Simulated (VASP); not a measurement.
# MgRh (Cmmm) in VASP: a series of runs

The runs below take MgRh through single point, with PBEsol.

Program: VASP 6.6.1. These are calculated values, not measurements. Logs are shortened: lines on timing, memory, paths and dates and some standing lists are left out, and cuts for length are marked.

### 1 The cell of the first run

It takes space group Cmmm (No. 65, orthorhombic). The conventional cell has a = 4.054 Å, b = 4.712 Å, c = 3.099 Å, α = 90.00°, β = 90.00°, γ = 90.00°. Mg (site symmetry mmm) has 8 Rh at 2.55 to 2.82 Å and 6 Mg at 3.10 to 3.11 Å within 3.4 Å. Rh (site symmetry mmm) has 8 Mg at 2.55 to 2.82 Å and 6 Rh at 3.10 to 3.11 Å within 3.4 Å.

### 2 Single point, PBEsol (strain -0.1500 x Voigt [0, 0, 0, 0, 1, 0])

File INCAR:

```
PREC = Accurate
ENCUT = 520
EDIFF = 1E-6
ISMEAR = 0
SIGMA = 0.15
LREAL = False
LASPH = True
NELM = 100
ALGO = Fast
ISIF = 2
LWAVE = False
LCHARG = False
GGA = PS
NBANDS = 16
```

File KPOINTS:

```
Automatic mesh
0
Gamma
  16 16 16
```

File POSCAR:

```
MgRh
1.0
    3.0992000000      0.0000000000     -0.2324400000
    0.0000000000      3.0992000000      0.0000000000
   -0.2324400000      0.0000000000      3.0992000000
Mg Rh
1 1
Direct
    0.0000000000      0.0000000000      0.0000000000
    0.5000000000      0.5000000000      0.5000000000
```

Potentials or basis: VASP PAW PBE potentials, release 64 (Mg, Rh_pv).

Command:

```console
cat potpaw_PBE.64/Mg/POTCAR potpaw_PBE.64/Rh_pv/POTCAR > POTCAR
mpirun -np 1 vasp_std > vasp.out
```

OUTCAR:

```text
PREC = Accurate
   ENCUT = 520
   EDIFF = 1E-6
   ISMEAR = 0
   LREAL = False
   LASPH = True
   NELM = 100
   ISIF = 2
   GGA = PS

 ion  position               nearest neighbor table
   1  0.000  0.000  0.000-   2 2.55   2 2.55   2 2.55   2 2.55   2 2.82   2 2.82   2 2.82   2 2.82

   2  0.500  0.500  0.500-   1 2.55   1 2.55   1 2.55   1 2.55   1 2.82   1 2.82   1 2.82   1 2.82

  LATTYP: Found a base centered orthorhombic cell.
 ALAT       =     4.0542108721
 B/A-ratio  =     1.1621621622
 C/A-ratio  =     0.7644397634

  Lattice vectors:

 A1 = (  -0.2324400000,   0.0000000000,   3.0992000000)
 A2 = (   3.0992000000,   0.0000000000,  -0.2324400000)
 A3 = (   0.0000000000,   3.0992000000,   0.0000000000)

Analysis of symmetry for initial positions (statically):
=====================================================================
 Subroutine PRICEL returns:
 Original cell was already a primitive cell.

 Routine SETGRP: Setting up the symmetry group for a
 base centered orthorhombic supercell.

 Subroutine GETGRP returns: Found  8 space group operations
 (whereof  8 operations were pure point group operations)
 out of a pool of  8 trial point group operations.

The static configuration has the point symmetry D_2h.

Analysis of symmetry for dynamics (positions and initial velocities):
=====================================================================
 Subroutine PRICEL returns:
 Original cell was already a primitive cell.

 Routine SETGRP: Setting up the symmetry group for a
 base centered orthorhombic supercell.

 Subroutine GETGRP returns: Found  8 space group operations
 (whereof  8 operations were pure point group operations)
 out of a pool of  8 trial point group operations.

The dynamic configuration has the point symmetry D_2h.

 Subroutine INISYM returns: Found  8 space group operations
 (whereof  8 operations are pure point group operations),
 and found     1 'primitive' translations

----------------------------------------------------------------------------------------

                                     Primitive cell

  volume of cell :      29.6005

  direct lattice vectors                    reciprocal lattice vectors
     3.099200000  0.000000000 -0.232440000     0.324489165  0.000000000  0.024336687
     0.000000000  3.099200000  0.000000000     0.000000000  0.322663913  0.000000000
    -0.232440000  0.000000000  3.099200000     0.024336687  0.000000000  0.324489165

  length of vectors
     3.107904277  3.099200000  3.107904277     0.325400511  0.322663913  0.325400511

  position of ions in fractional coordinates (direct lattice)
     0.000000000  0.000000000  0.000000000
     0.500000000  0.500000000  0.500000000

  ion indices of the primitive-cell ions
   primitive index   ion index
                 1           1
                 2           2

----------------------------------------------------------------------------------------

 KPOINTS: Automatic mesh

Automatic generation of k-mesh.
 Grid dimensions read from file:
 generate k-points for:   16   16   16

 Generating k-lattice:

  Cartesian coordinates                     Fractional coordinates (reciprocal lattice)
     0.020280573  0.000000000  0.001521043     0.062500000  0.000000000  0.000000000
     0.000000000  0.020166495  0.000000000     0.000000000  0.062500000  0.000000000
     0.001521043  0.000000000  0.020280573     0.000000000  0.000000000  0.062500000

  Length of vectors
     0.020337532  0.020166495  0.020337532

  Shift w.r.t. Gamma in fractional coordinates (k-lattice)
     0.000000000  0.000000000  0.000000000

 Subroutine IBZKPT returns following result:
 ===========================================

 Found    657 irreducible k-points:

 Following reciprocal coordinates:
            Coordinates               Weight
  0.000000  0.000000  0.000000      1.000000
  0.062500  0.000000  0.000000      4.000000
  0.125000  0.000000  0.000000      4.000000
  0.187500  0.000000  0.000000      4.000000
  0.250000  0.000000  0.000000      4.000000
  0.312500  0.000000  0.000000      4.000000
[... 16 lines left out ...]
  0.250000  0.125000  0.000000      8.000000
  0.312500  0.125000  0.000000      8.000000
 [... further k-points ...]
   k-points           NKPTS =    657   k-points in BZ     NKDIM =    657   number of bands    NBANDS=     16
   number of dos      NEDOS =    301   number of ions     NIONS =      2
   total plane-waves  NPLWV =  13824
   dimension x,y,z NGX =    24 NGY =   24 NGZ =   24
   dimension x,y,z NGXF=    48 NGYF=   48 NGZF=   48
   ions per type =               1   1
   NGX,Y,Z   is equivalent  to a cutoff of  12.84, 12.87, 12.84 a.u.
   NGXF,Y,Z  is equivalent  to a cutoff of  25.68, 25.75, 25.68 a.u.
 SYSTEM =  unknown system
   PREC   = accura    normal or accurate (medium, high low for compatibility)
   ISTART =      0    job   : 0-new  1-cont  2-samecut
   ICHARG =      2    charge: 1-file 2-atom 10-const
   ISPIN  =      1    spin polarized calculation?
   LNONCOLLINEAR =      F non collinear calculations
   LSORBIT =      F    spin-orbit coupling
   LASPH  =      T    aspherical Exc in radial PAW
   ENCUT  =  520.0 eV  38.22 Ry    6.18 a.u.   5.78  5.76  5.78*2*pi/ulx,y,z
   NELM   =    100;   NELMIN=  2; NELMDL= -5     # of ELM steps
   EDIFF  = 0.1E-05   stopping-criterion for ELM
   LREAL  =      F    real-space projection
   EDIFFG = 0.1E-04   stopping-criterion for IOM
   NSW    =      0    number of steps for IOM
   IBRION =     -1    ionic relax: 0-MD 1-quasi-New 2-CG
   NFREE  =      0    steps in history (QN), initial steepest desc. (CG)
   ISIF   =      2    stress and relaxation
   ISYM   =      2    0-nonsym 1-usesym 2-fastsym
   POTIM  = 0.5000    time-step for ionic-motion
   TEBEG  =    0.0;   TEEND  =   0.0 temperature during run
   PSTRESS=    0.0 pullay stress
   NELECT =      17.0000    total number of electrons
   NUPDOWN=      -1.0000    fix difference up-down
   EMIN   =  10.00;   EMAX   =-10.00  energy-range for DOS
   EFERMI =   0.00;   METHOD = LEGACY
   ISMEAR =     0;   SIGMA  =   0.15  broadening in eV -4-tet -1-fermi 0-gaus
   EFERMI_NEDOS =   21; number of points for ismear=-14 and -15
   IALGO  =     68    algorithm
   IMIX   =      4    mixing-type and parameters
     AMIX     =   0.40;   BMIX     =  1.00
     AMIX_MAG =   1.60;   BMIX_MAG =  1.00
  volume/ion in A,a.u.               =      14.80        99.88
  Fermi-wavevector in a.u.,A,eV,Ry     =   1.360791  2.571522 25.194622  1.851752
  Thomas-Fermi vector in A             =   2.487423
   LORBIT       =      0    0 simple, 1 ext, 2 COOP (PROOUT), +10 PAW based schemes
   GGA     = PS    functional components
   LHFCALC =     F    Hartree Fock is set to
   AEXX    =    0.0000 exact exchange contribution
   IVDW    =     0    specifies the selected vdW correction
   LEPSILON=     F    determine dielectric tensor
   LRPA    =     F    only Hartree local field effects (RPA)
 non-spin polarized calculation
 RMM-DIIS sequential band-by-band and
 Gauss-broadening in eV      SIGMA  =   0.15
  energy-cutoff  :      520.00
  volume of cell :       29.60
 maximum number of plane-waves:       816
   NGX = 11   NGY = 11   NGZ = 11

 number of electron      17.0000011 magnetization

 Free energy of the ion-electron system (eV)
  ---------------------------------------------------
  ext. energy  EPLUGINS =         0.00000000
  ---------------------------------------------------
  free energy    TOTEN  =       -10.47272109 eV

  energy without entropy =      -10.45853292  energy(sigma->0) =      -10.46562700

 E-fermi :   6.6534     XC(G=0): -11.8348

 val. band max:        6.6532982629   @ k =   0.0000   0.0000   0.0000
 cond. band min:       6.6542478159   @ k =  -0.3750   0.3750   0.1250
 fundamental gap:      0.0009495530
 Fermi energy:         6.6533557379

 k-point     1 :       0.0000    0.0000    0.0000
  band No.  band energies     occupation
      1     -38.5002      2.00000
      2     -38.4670      2.00000
      3     -38.4188      2.00000
      4      -0.3611      2.00000
      5       3.6904      2.00000
      6       3.8391      2.00000
[... 8 lines left out ...]
     15      23.4969      0.00000
     16      24.9855      0.00000

 k-point     2 :       0.0625    0.0000    0.0000
  band No.  band energies     occupation
      1     -38.5017      2.00000
      2     -38.4668      2.00000
      3     -38.4206      2.00000
      4      -0.2905      2.00000
      5       3.7119      2.00000
      6       3.8639      2.00000
[... 8 lines left out ...]
     15      23.6543      0.00000
     16      24.8982      0.00000

 k-point     3 :       0.1250    0.0000    0.0000
  band No.  band energies     occupation
      1     -38.5063      2.00000
      2     -38.4661      2.00000
      3     -38.4252      2.00000
      4      -0.0817      2.00000
      5       3.7710      2.00000
      6       3.9353      2.00000
[... 8 lines left out ...]
     15      23.8291      0.00000
     16      25.0010      0.00000

 k-point     4 :       0.1875    0.0000    0.0000
  band No.  band energies     occupation
      1     -38.5145      2.00000
      2     -38.4650      2.00000
      3     -38.4308      2.00000
      4       0.2559      2.00000
      5       3.8550      2.00000
      6       4.0401      2.00000
[... 8 lines left out ...]
     15      23.4829      0.00000
     16      25.3548      0.00000

 k-point     5 :       0.2500    0.0000    0.0000
  band No.  band energies     occupation
      1     -38.5259      2.00000
      2     -38.4637      2.00000
      3     -38.4357      2.00000
      4       0.7048      2.00000
      5       3.9489      2.00000
      6       4.1505      2.00000
[... 8 lines left out ...]
     15      22.8800      0.00000
     16      24.4573      0.00000

 k-point     6 :       0.3125    0.0000    0.0000
  band No.  band energies     occupation
      1     -38.5387      2.00000
      2     -38.4624      2.00000
      3     -38.4391      2.00000
      4       1.2356      2.00000
      5       4.0366      2.00000
      6       4.2298      2.00000
[... 8 lines left out ...]
     15      22.1941      0.00000
     16      23.5872      0.00000

 k-point     7 :       0.3750    0.0000    0.0000
  band No.  band energies     occupation
      1     -38.5505      2.00000
      2     -38.4613      2.00000
      3     -38.4411      2.00000
      4       1.7961      2.00000
      5       4.1033      2.00000
      6       4.2460      2.00000
[... 8 lines left out ...]
     15      21.8906      0.00000
     16      22.7952      0.00000

 k-point     8 :       0.4375    0.0000    0.0000
  band No.  band energies     occupation
      1     -38.5587      2.00000
      2     -38.4606      2.00000
      3     -38.4420      2.00000
      4       2.2824      2.00000
      5       4.1399      2.00000
      6       4.1942      2.00000
[... 8 lines left out ...]
     15      22.1822      0.00000
     16      22.3421      0.00000

 k-point     9 :       0.5000    0.0000    0.0000
  band No.  band energies     occupation
      1     -38.5616      2.00000
      2     -38.4603      2.00000
      3     -38.4423      2.00000
      4       2.4955      2.00000
      5       4.1347      2.00000
      6       4.1623      2.00000
[... 8 lines left out ...]
     15      21.9337      0.00000
     16      22.5551      0.00000
[... 172 lines left out ...]
 k-point    19 :       0.0000    0.1250    0.0000
  band No.  band energies     occupation
      1     -38.4993      2.00000
      2     -38.4808      2.00000
      3     -38.4177      2.00000
      4      -0.0853      2.00000
      5       3.8171      2.00000
      6       3.9052      2.00000
[... 8 lines left out ...]
     15      24.2412      0.00000
     16      25.0021      0.00000

 k-point    20 :       0.0625    0.1250    0.0000
  band No.  band energies     occupation
      1     -38.5007      2.00000
      2     -38.4806      2.00000
      3     -38.4195      2.00000
      4      -0.0157      2.00000
      5       3.8399      2.00000
      6       3.9302      2.00000
[... 8 lines left out ...]
     15      24.1926      0.00000
     16      25.0860      0.00000

 k-point    21 :       0.1250    0.1250    0.0000
  band No.  band energies     occupation
      1     -38.5053      2.00000
      2     -38.4798      2.00000
      3     -38.4241      2.00000
      4       0.1900      2.00000
      5       3.8986      2.00000
      6       4.0064      2.00000
[... 8 lines left out ...]
     15      23.9416      0.00000
     16      25.1392      0.00000

 k-point    22 :       0.1875    0.1250    0.0000
  band No.  band energies     occupation
      1     -38.5134      2.00000
      2     -38.4786      2.00000
      3     -38.4297      2.00000
      4       0.5218      2.00000
      5       3.9750      2.00000
      6       4.1236      2.00000
[... 8 lines left out ...]
     15      23.5275      0.00000
     16      24.0583      0.00000

 k-point    23 :       0.2500    0.1250    0.0000
  band No.  band energies     occupation
      1     -38.5247      2.00000
      2     -38.4772      2.00000
      3     -38.4346      2.00000
      4       0.9617      2.00000
      5       4.0534      2.00000
      6       4.2451      2.00000
[... 8 lines left out ...]
     15      22.8159      0.00000
     16      23.2684      0.00000

 k-point    24 :       0.3125    0.1250    0.0000
  band No.  band energies     occupation
      1     -38.5374      2.00000
      2     -38.4758      2.00000
      3     -38.4380      2.00000
      4       1.4809      2.00000
      5       4.1094      2.00000
      6       4.3153      2.00000
[... 8 lines left out ...]
     15      22.2510      0.00000
     16      22.9735      0.00000

 [... further k-points ...]

------------------------ aborting loop because EDIFF is reached ----------------------------------------

  FORCE on cell =-STRESS in cart. coord.  units (eV):
  Direction    XX          YY          ZZ          XY          YZ          ZX
  --------------------------------------------------------------------------------------
  -------------------------------------------------------------------------------------
  Total       -0.0140117      0.3934413     -0.0140117      0.0000000      0.0000000      2.1862120
  in kB       -0.7584089     21.2956814     -0.7584089      0.0000000      0.0000000    118.3324503
  external PRESSURE =       6.5929545 kB  Pullay stress =       0.0000000 kB

 VOLUME and BASIS-vectors are now :
 -----------------------------------------------------------------------------
  energy-cutoff  :      520.00
  volume of cell :       29.60
      direct lattice vectors                 reciprocal lattice vectors
     3.099200000  0.000000000 -0.232440000     0.324489165  0.000000000  0.024336687
     0.000000000  3.099200000  0.000000000     0.000000000  0.322663913  0.000000000
    -0.232440000  0.000000000  3.099200000     0.024336687  0.000000000  0.324489165

 POSITION                                       TOTAL-FORCE (eV/Angst)
 -----------------------------------------------------------------------------------
      0.00000      0.00000      0.00000        -0.000000      0.000000     -0.000000
      1.43338      1.54960      1.43338         0.000000      0.000000      0.000000
 -----------------------------------------------------------------------------------
    total drift:                                0.000000     -0.000000     -0.000000

  FREE ENERGIE OF THE ION-ELECTRON SYSTEM (eV)
  ---------------------------------------------------
  free  energy   TOTEN  =       -10.4727210857 eV

  energy  without entropy=      -10.4585329188  energy(sigma->0) =      -10.46562700
```

It took 64 s on 1 thread of Intel Xeon 6975P-C (Granite Rapids), shared host; peak memory 0.41 GiB.

What came out:

```yaml
Free_energy: -10.4727 eV
Pressure: 0.7 GPa
Band_gap_on_the_k_mesh: zero (an odd number of electrons rules out a gap without spin polarisation)
```

Caveat: the cell differs from its parent crystal (strain -0.1500 x Voigt [0, 0, 0, 0, 1, 0]); the PAW data sets were made with another functional, which shifts forces and pressure a little.

(Continued in part 2 of 2.)
